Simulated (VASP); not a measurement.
# Mg15S17 (a cell with a defect) in VASP: single point with HSE06

Aim: the single point of Mg15S17 (a cell with a defect) with HSE06.

All numbers are computed with VASP 6.6.1; they aren't measurements. Logs are shortened: lines on timing, memory, paths and dates and some standing lists are left out, and cuts for length are marked.

### Step 1. The cell of the first run

The cell holds a defect, 32 atoms: a = 9.058 Å, b = 9.058 Å, c = 9.058 Å, α = 109.47°, β = 109.47°, γ = 109.47°.

### Step 2. Single point, HSE06

Input file POSCAR:

```
Mg15S17
1.0
   -5.2297328418      5.2297328418      5.2297328418
    5.2297328418     -5.2297328418      5.2297328418
    5.2297328418      5.2297328418     -5.2297328418
Mg S
15 17
Direct
    0.0054873612     -0.0062705305     -0.0121567755
    0.0090818584      0.2520056175      0.7562865384
   -0.0169975202      0.4937631580      0.5102430188
    0.0059848026      0.7432408897      0.2447256350
    0.2530621095      0.0171587981      0.7637875510
    0.2512683663      0.2510047871      0.4901979722
    0.2548268690      0.7447416808      0.0011672290
    0.5190846450      0.0078131879      0.4883604662
    0.4952799408      0.2519752745      0.2424301101
    0.4983510134      0.4980049319     -0.0007382228
    0.4975359203      0.7428110620      0.7362179992
    0.7422209639     -0.0154418533      0.2419724063
    0.7605042713      0.2509426991     -0.0005323105
    0.7477416514      0.4981196006      0.7501187607
    0.7433251780      0.7448108660      0.4896321782
    0.1592450352      0.5288182599      0.3696545485
    0.0011532616     -0.0006954351      0.4974377349
   -0.0220428115      0.1983994568      0.2202432232
   -0.0140706046      0.4975744852     -0.0244314025
    0.0073201375      0.7520667316      0.7444803083
    0.2526840140     -0.0023984545      0.2413188521
    0.2520075538      0.2499260670     -0.0025191123
    0.2549252791      0.4984124602      0.7495503996
    0.2929526518      0.8243669208      0.5303204591
    0.5015291482     -0.0008088190     -0.0024189996
    0.5006804573      0.2491211853      0.7479542215
    0.5219036421      0.4975694927      0.5113039274
    0.5054990072      0.7517805765      0.2459698831
    0.7556341238     -0.0025432329      0.7445082447
    0.7530600838      0.2457045254      0.4923110239
    0.7486208007      0.4983979804      0.2430942342
    0.7484938306      0.7444055891     -0.0045102127
```

Input file INCAR.step1:

```
PREC = Accurate
ENCUT = 520
EDIFF = 1E-5
ISMEAR = -1
SIGMA = 0.01
LREAL = Auto
LASPH = T
NELM = 80
ALGO = Normal
ISIF = 2
LWAVE = T
LCHARG = F
GGA = PE
NELECT = 134.0
NBANDS = 88
LUSENCCL = F
```

Input file INCAR.step2:

```
PREC = Accurate
ENCUT = 520
EDIFF = 1E-6
ISMEAR = -1
SIGMA = 0.01
LREAL = Auto
LASPH = T
NELM = 80
ALGO = Normal
ISIF = 2
LWAVE = F
LCHARG = F
GGA = PE
LHFCALC = T
HFSCREEN = 0.2079
PRECFOCK = Fast
ISTART = 1
NELECT = 134.0
NBANDS = 88
LUSENCCL = F
```

Input file KPOINTS:

```
Automatic mesh
0
Gamma
  1 1 1
```

Potentials or basis: VASP PAW PBE potentials, release 64 (Mg, S).

On the command line:

```console
$ cat potpaw_PBE.64/Mg/POTCAR potpaw_PBE.64/S/POTCAR > POTCAR
$ cp INCAR.step1 INCAR
$ mpirun -np 1 vasp_gam > vasp.out
$ cp INCAR.step2 INCAR
$ mpirun -np 1 vasp_gam > vasp.out
```

OUTCAR:

```text
PREC = Accurate
   ENCUT = 520
   EDIFF = 1E-6
   ISMEAR = -1
   LREAL = Auto
   LASPH = T
   NELM = 80
   ISIF = 2
   GGA = PE
   LHFCALC = T
   HFSCREEN = 0.2079
   PRECFOCK = Fast
   ISTART = 1
   NELECT = 134.0

 ion  position               nearest neighbor table
   1  0.005  0.994  0.988-  18 2.45  20 2.55  22 2.58  21 2.60  29 2.60  32 2.69   5 3.49   9 3.62
                             2 3.62
   2  0.009  0.252  0.756-  22 2.54  19 2.57  29 2.60  23 2.61  17 2.63  30 2.69   5 3.54   3 3.61
                            10 3.62   1 3.62   8 3.63  13 3.64   7 3.64
   3  0.983  0.494  0.510-  16 2.36  30 2.41  20 2.46  31 2.66  23 2.66  18 3.04  14 3.51   9 3.61
                             2 3.61  15 3.64   7 3.64
   4  0.006  0.743  0.245-  19 2.60  31 2.62  21 2.64  24 2.64  32 2.66  17 2.69  16 3.03  13 3.64
                             7 3.64
   5  0.253  0.017  0.764-  22 2.45  24 2.47  20 2.58  26 2.60  25 2.62  17 2.62   1 3.49   9 3.54
                             2 3.54  10 3.56
   6  0.251  0.251  0.490-  18 2.60  27 2.61  23 2.63  21 2.63  17 2.66  26 2.66   9 3.64  11 3.64

   7  0.255  0.745  0.001-  28 2.56  19 2.58  21 2.59  23 2.60  25 2.64  20 2.68  12 3.60   8 3.61
                            10 3.63   3 3.64   4 3.64   2 3.64
   8  0.519  0.008  0.488-  24 2.40  30 2.45  28 2.54  29 2.64  21 2.64  26 2.72  12 3.48   7 3.61
                            15 3.61   2 3.63   9 3.63  14 3.63
   9  0.495  0.252  0.242-  22 2.54  27 2.56  21 2.59  31 2.61  25 2.64  30 2.69   5 3.54   3 3.61
                            10 3.62   1 3.62   8 3.63   6 3.64  15 3.65
  10  0.498  0.498  0.999-  22 2.58  28 2.58  23 2.58  31 2.58  32 2.62  26 2.63   5 3.56  12 3.60
                             9 3.62   2 3.62   7 3.63  15 3.63
  11  0.498  0.743  0.736-  27 2.60  23 2.62  29 2.64  24 2.64  32 2.66  25 2.69  16 3.02   6 3.64
                            15 3.64
  12  0.742  0.985  0.242-  18 2.48  28 2.48  32 2.58  17 2.62  25 2.62  30 2.62   8 3.48  10 3.60
                             7 3.60  15 3.61
  13  0.761  0.251  0.999-  18 2.60  19 2.60  31 2.63  29 2.63  25 2.66  26 2.67   2 3.64   4 3.64
[... 8 lines left out ...]
  19  0.986  0.498  0.976-  14 2.43   2 2.57   7 2.58   4 2.60  13 2.60
  20  0.007  0.752  0.744-   3 2.46   1 2.55   5 2.58   7 2.68  15 2.68  14 2.72
  21  0.253  0.998  0.241-   7 2.59   9 2.59   1 2.60   6 2.63   8 2.64   4 2.64
  22  0.252  0.250  0.997-   5 2.45   9 2.54   2 2.54  10 2.58   1 2.58
  23  0.255  0.498  0.750-  10 2.58   7 2.60   2 2.61  11 2.62   6 2.63   3 2.66
  24  0.293  0.824  0.530-  16 2.19   8 2.40   5 2.47   4 2.64  11 2.64
  25  0.502  0.999  0.998-  12 2.62   5 2.62   9 2.64   7 2.64  13 2.66  11 2.69
  26  0.501  0.249  0.748-  14 2.58   5 2.60  10 2.63   6 2.66  13 2.67   8 2.72
  27  0.522  0.498  0.511-  14 2.43   9 2.56  15 2.58  11 2.60   6 2.61
  28  0.505  0.752  0.246-  12 2.48   8 2.54   7 2.56  15 2.56  10 2.58
  29  0.756  0.997  0.745-  15 2.59   2 2.60   1 2.60  13 2.63   8 2.64  11 2.64
  30  0.753  0.246  0.492-   3 2.41   8 2.45  12 2.62   2 2.69   9 2.69  14 2.70
  31  0.749  0.498  0.243-  10 2.58  15 2.61   9 2.61   4 2.62  13 2.63   3 2.66
  32  0.748  0.744  0.995-  14 2.57  12 2.58  10 2.62   4 2.66  11 2.66   1 2.69

  LATTYP: Found a body centered cubic cell.
 ALAT       =    10.4594656836

  Lattice vectors:

[... 193 lines left out ...]
   PRECFOCK=fast      Normal, Fast or Accurate (Low or Medium for compatibility)
   ENCUT4O =  -1.0   cutoff for four orbital integrals eV
   NKREDX  =     1    reduce k-point grid by
   NKREDY  =     1    reduce k-point grid by
   NKREDZ  =     1    reduce k-point grid by
   AEXX    =    0.2500 exact exchange contribution
   HFSCREEN=    0.2079 screening length (either q_TF or 0.3 A-1)
   HFSCREENC=   0.2079 screening length for correlation (either q_TF or 0.3 A-1)
   ENCUTFOCK=  -1.0 apply spherical cutoff to Coloumb kernel
   IVDW    =     0    specifies the selected vdW correction
   LEPSILON=     F    determine dielectric tensor
   LRPA    =     F    only Hartree local field effects (RPA)
 non-spin polarized calculation
  energy-cutoff  :      520.00
  volume of cell :      572.13
 maximum number of plane-waves:      7794
 NGX is ok and might be reduce to    70
  NGX = 36; NGY = 36; NGZ = 36

 number of electron     134.0000000 magnetization

 Free energy of the ion-electron system (eV)
  ---------------------------------------------------
  ext. energy  EPLUGINS =         0.00000000
  ---------------------------------------------------
  free energy    TOTEN  =      -146.73909835 eV

  energy without entropy =     -146.73909835  energy(sigma->0) =     -146.73909835

 E-fermi :   3.8078     XC(G=0):  -8.0535

 val. band max:        3.5664013338   @ k =   0.0000   0.0000   0.0000
 cond. band min:       6.5339856977   @ k =   0.0000   0.0000   0.0000
 fundamental gap:      2.9675843639
 Fermi energy:         3.8078231587

 k-point     1 :       0.0000    0.0000    0.0000
  band No.  band energies     occupation
      1     -11.7993      2.00000
      2     -10.6944      2.00000
      3      -9.9546      2.00000
      4      -9.8329      2.00000
      5      -9.7656      2.00000
      6      -9.7532      2.00000
[... 71 lines left out ...]
     78       9.5212      0.00000
     79       9.5735      0.00000
 [bands above 79 left out]

------------------------ aborting loop because EDIFF is reached ----------------------------------------

  FORCE on cell =-STRESS in cart. coord.  units (eV):
  Direction    XX          YY          ZZ          XY          YZ          ZX
  --------------------------------------------------------------------------------------
  -------------------------------------------------------------------------------------
  Total       18.0794154     18.6671345     19.7129648     -0.0587292     -0.0613079      1.3926406
  in kB       50.6286634     52.2744819     55.2031712     -0.1644623     -0.1716834      3.8998789
  external PRESSURE =      52.7021055 kB  Pullay stress =       0.0000000 kB

 VOLUME and BASIS-vectors are now :
 -----------------------------------------------------------------------------
  energy-cutoff  :      520.00
  volume of cell :      572.13
      direct lattice vectors                 reciprocal lattice vectors
    -5.229732842  5.229732842  5.229732842     0.000000000  0.095607178  0.095607178
     5.229732842 -5.229732842  5.229732842     0.095607178  0.000000000  0.095607178
     5.229732842  5.229732842 -5.229732842     0.095607178  0.095607178  0.000000000

 POSITION                                       TOTAL-FORCE (eV/Angst)
 -----------------------------------------------------------------------------------
     10.33440     -0.00209      0.05948         0.055774     -0.000142     -0.010142
      5.22560      2.68475     -2.58976         0.007894      0.014163     -0.004718
      0.10984      5.22703      5.05466        -0.043196      0.000840      0.034895
      5.13550     -2.57580      2.63840        -0.011197     -0.005680      0.002418
      2.76069      5.22812     -2.58122        -0.005815     -0.000378      0.013674
      2.56223      2.56498      0.06315        -0.005698     -0.020073      0.003382
[... 24 lines left out ...]
     -0.03728      2.57992      5.25026         0.012308     -0.007268     -0.011192
      5.18477      5.22753      2.60132        -0.029028      0.000968     -0.027533
 -----------------------------------------------------------------------------------
    total drift:                               -0.003627      0.000088     -0.003827

  FREE ENERGIE OF THE ION-ELECTRON SYSTEM (eV)
  ---------------------------------------------------
  free  energy   TOTEN  =      -146.7390983471 eV

  energy  without entropy=     -146.7390983471  energy(sigma->0) =     -146.73909835
```

OUTCAR.step1:

```text
PREC = Accurate
   ENCUT = 520
   EDIFF = 1E-5
   ISMEAR = -1
   LREAL = Auto
[... 389 lines left out ...]
      2.76069      5.22812     -2.58122         0.005786     -0.000345      0.001758
      2.56223      2.56498      0.06315        -0.000740     -0.000521     -0.002152
[... 24 lines left out ...]
     -0.03728      2.57992      5.25026        -0.000190      0.001565      0.000041
      5.18477      5.22753      2.60132        -0.000992      0.000568     -0.002040
 -----------------------------------------------------------------------------------
    total drift:                               -0.003942      0.000071     -0.003596

  FREE ENERGIE OF THE ION-ELECTRON SYSTEM (eV)
  ---------------------------------------------------
  free  energy   TOTEN  =      -122.8958707690 eV

  energy  without entropy=     -122.8958707689  energy(sigma->0) =     -122.89587077
```

OSZICAR.step1:

```text
N       E                     dE             d eps       ncg     rms          rms(c)
DAV:   1     0.106173331971E+04    0.10617E+04   -0.61834E+04   176   0.138E+03
DAV:   2     0.146266558145E+02   -0.10471E+04   -0.99374E+03   280   0.236E+02
DAV:   3    -0.126131623123E+03   -0.14076E+03   -0.13953E+03   208   0.919E+01
DAV:   4    -0.130623052106E+03   -0.44914E+01   -0.44842E+01   216   0.189E+01
DAV:   5    -0.130710629467E+03   -0.87577E-01   -0.87528E-01   216   0.288E+00    0.212E+01
DAV:   6    -0.123665129088E+03    0.70455E+01   -0.15790E+01   192   0.790E+00    0.160E+01
DAV:   7    -0.122901361617E+03    0.76377E+00   -0.44387E+00   208   0.442E+00    0.879E+00
DAV:   8    -0.122894911293E+03    0.64503E-02   -0.26645E-01   216   0.156E+00    0.114E+00
DAV:   9    -0.122895240734E+03   -0.32944E-03   -0.19057E-02   208   0.417E-01    0.496E-01
DAV:  10    -0.122895470176E+03   -0.22944E-03   -0.21816E-03   200   0.130E-01    0.292E-01
DAV:  11    -0.122895800507E+03   -0.33033E-03   -0.96840E-04   200   0.905E-02    0.105E-01
DAV:  12    -0.122895877258E+03   -0.76750E-04   -0.16469E-04   208   0.391E-02    0.615E-02
DAV:  13    -0.122895870769E+03    0.64886E-05   -0.15154E-05   144   0.139E-02
   1 F= -.12289587E+03 E0= -.12289587E+03  d E =-.124923E-10
```

Run time: 3.1 min. Hardware: 1 × NVIDIA H100 80GB with 1 thread of AMD EPYC 7R13 (Zen 3), shared host; peak memory 1.5 GiB.

What came out:

- Free energy: -146.7391 eV
- Largest force: 0.401 eV/Å

Forces on the atoms (eV/Å):
```
Mg   0.056  0.000 -0.010
Mg   0.008  0.014 -0.005
Mg  -0.043  0.001  0.035
Mg  -0.011 -0.006  0.002
Mg  -0.006  0.000  0.014
Mg  -0.006 -0.020  0.003
Mg   0.004  0.011 -0.007
Mg   0.002  0.000 -0.027
Mg   0.008 -0.014 -0.004
Mg  -0.007  0.000  0.010
Mg  -0.011  0.006  0.003
Mg  -0.027  0.000  0.036
Mg  -0.006  0.020  0.004
Mg   0.025  0.001 -0.023
Mg   0.003 -0.011 -0.007
S    0.376 -0.004  0.140
S    0.011  0.002 -0.013
S   -0.031  0.000 -0.056
S   -0.005 -0.067  0.006
S    0.000 -0.001  0.003
S   -0.017 -0.001  0.017
S   -0.100  0.000  0.003
S    0.011  0.008 -0.011
S   -0.241  0.003 -0.182
S    0.013 -0.003 -0.013
S    0.026  0.000  0.016
S   -0.005  0.067  0.006
S    0.004  0.000  0.088
S   -0.016  0.000  0.017
S    0.004 -0.001 -0.007
S    0.012 -0.007 -0.011
S   -0.029  0.001 -0.028
```

Caveat: the k points lie up to 0.85 Å⁻¹ apart, too coarse for converged energies, forces and pressures; the cell carries a net charge on a neutralising background, which shifts energy and pressure; the cell is charged against a uniform background, so pressure and absolute levels hang on convention; the PAW data sets were made with another functional, which shifts forces and pressure a little.
